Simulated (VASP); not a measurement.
CrBr2:

```
CELL_PARAMETERS angstrom
3.74467 -1.83106 0.00000
3.74467 1.83106 0.00000
-0.72685 0.00000 6.46595
ATOMIC_POSITIONS crystal
Br 0.35423 0.35423 0.76677
Br 0.64577 0.64577 0.23323
Cr 0.00000 0.00000 0.00000
```

The cell is a database's computed one.

- Program: VASP 6.6.1
- Task: relaxation of cell and atoms
- Functional: RPBE
- Dispersion: D3
- Potentials or basis: VASP PAW PBE potentials, release 64 (Br, Cr_pv)
- Cutoff: 600 eV
- k mesh: 6 × 6 × 3
- Occupations: fermi-dirac, width 0.05 eV
- Spin: collinear spin, ferromagnetic start
- Starting moments: [0.0, 0.0, 3.0] μB

At the start: pressure -0.2 GPa; volume 29.56 Å³/atom.

Task: Where does the relaxation end?

Result: Over 18 steps the energy falls by 7.6 meV/atom and the volume is 27.73 Å³/atom (-6.2 %); space group C2/m (No. 12, to 0.05 Å); moment 4.00 μB per cell.

Step by step:
```
step  energy change (eV)  largest force (eV/Å)  pressure (GPa)  volume (Å³)
   1              0.0000                0.1376           -0.21        88.67
   2             -0.0052                0.0938           -0.31        88.18
   3             -0.0133                0.0774           -0.60        86.69
   4             -0.0168                0.0564           -0.24        85.57
   5             -0.0180                0.0813            0.15        84.44
   6             -0.0190                0.0737            0.13        84.27
   7             -0.0206                0.0513            0.05        83.77
   8             -0.0206                0.0452            0.03        83.63
   9             -0.0213                0.0340            0.01        83.63
  10             -0.0222                0.0073           -0.02        83.62
  11             -0.0223                0.0089            0.00        83.53
  12             -0.0224                0.0176            0.03        83.41
  13             -0.0224                0.0378            0.11        83.16
  14             -0.0225                0.0243            0.06        83.32
  15             -0.0225                0.0188            0.03        83.33
  16             -0.0226                0.0074           -0.05        83.34
  17             -0.0227                0.0083           -0.04        83.28
  18             -0.0227                0.0095           -0.02        83.20
```

Final structure:
```
CELL_PARAMETERS angstrom
3.56179 -1.83248 -0.00037
3.56179 1.83248 -0.00037
-0.69611 0.00000 6.37356
ATOMIC_POSITIONS crystal
Br 0.35594 0.35594 0.75529
Br 0.64406 0.64406 0.24471
Cr 0.00000 0.00000 0.00000
```

Caveat: the PAW data sets were made with another functional, which shifts forces and pressure a little.

Cost: the RPBE+D3 cell relaxation behind this (3 atoms in its input) took 15 min (wall time) on one MPI rank of Intel Xeon 6975P-C (Granite Rapids). Launch command: `mpirun -np 1 vasp_std > vasp.out`. The host was shared with other jobs, which can slow a run.
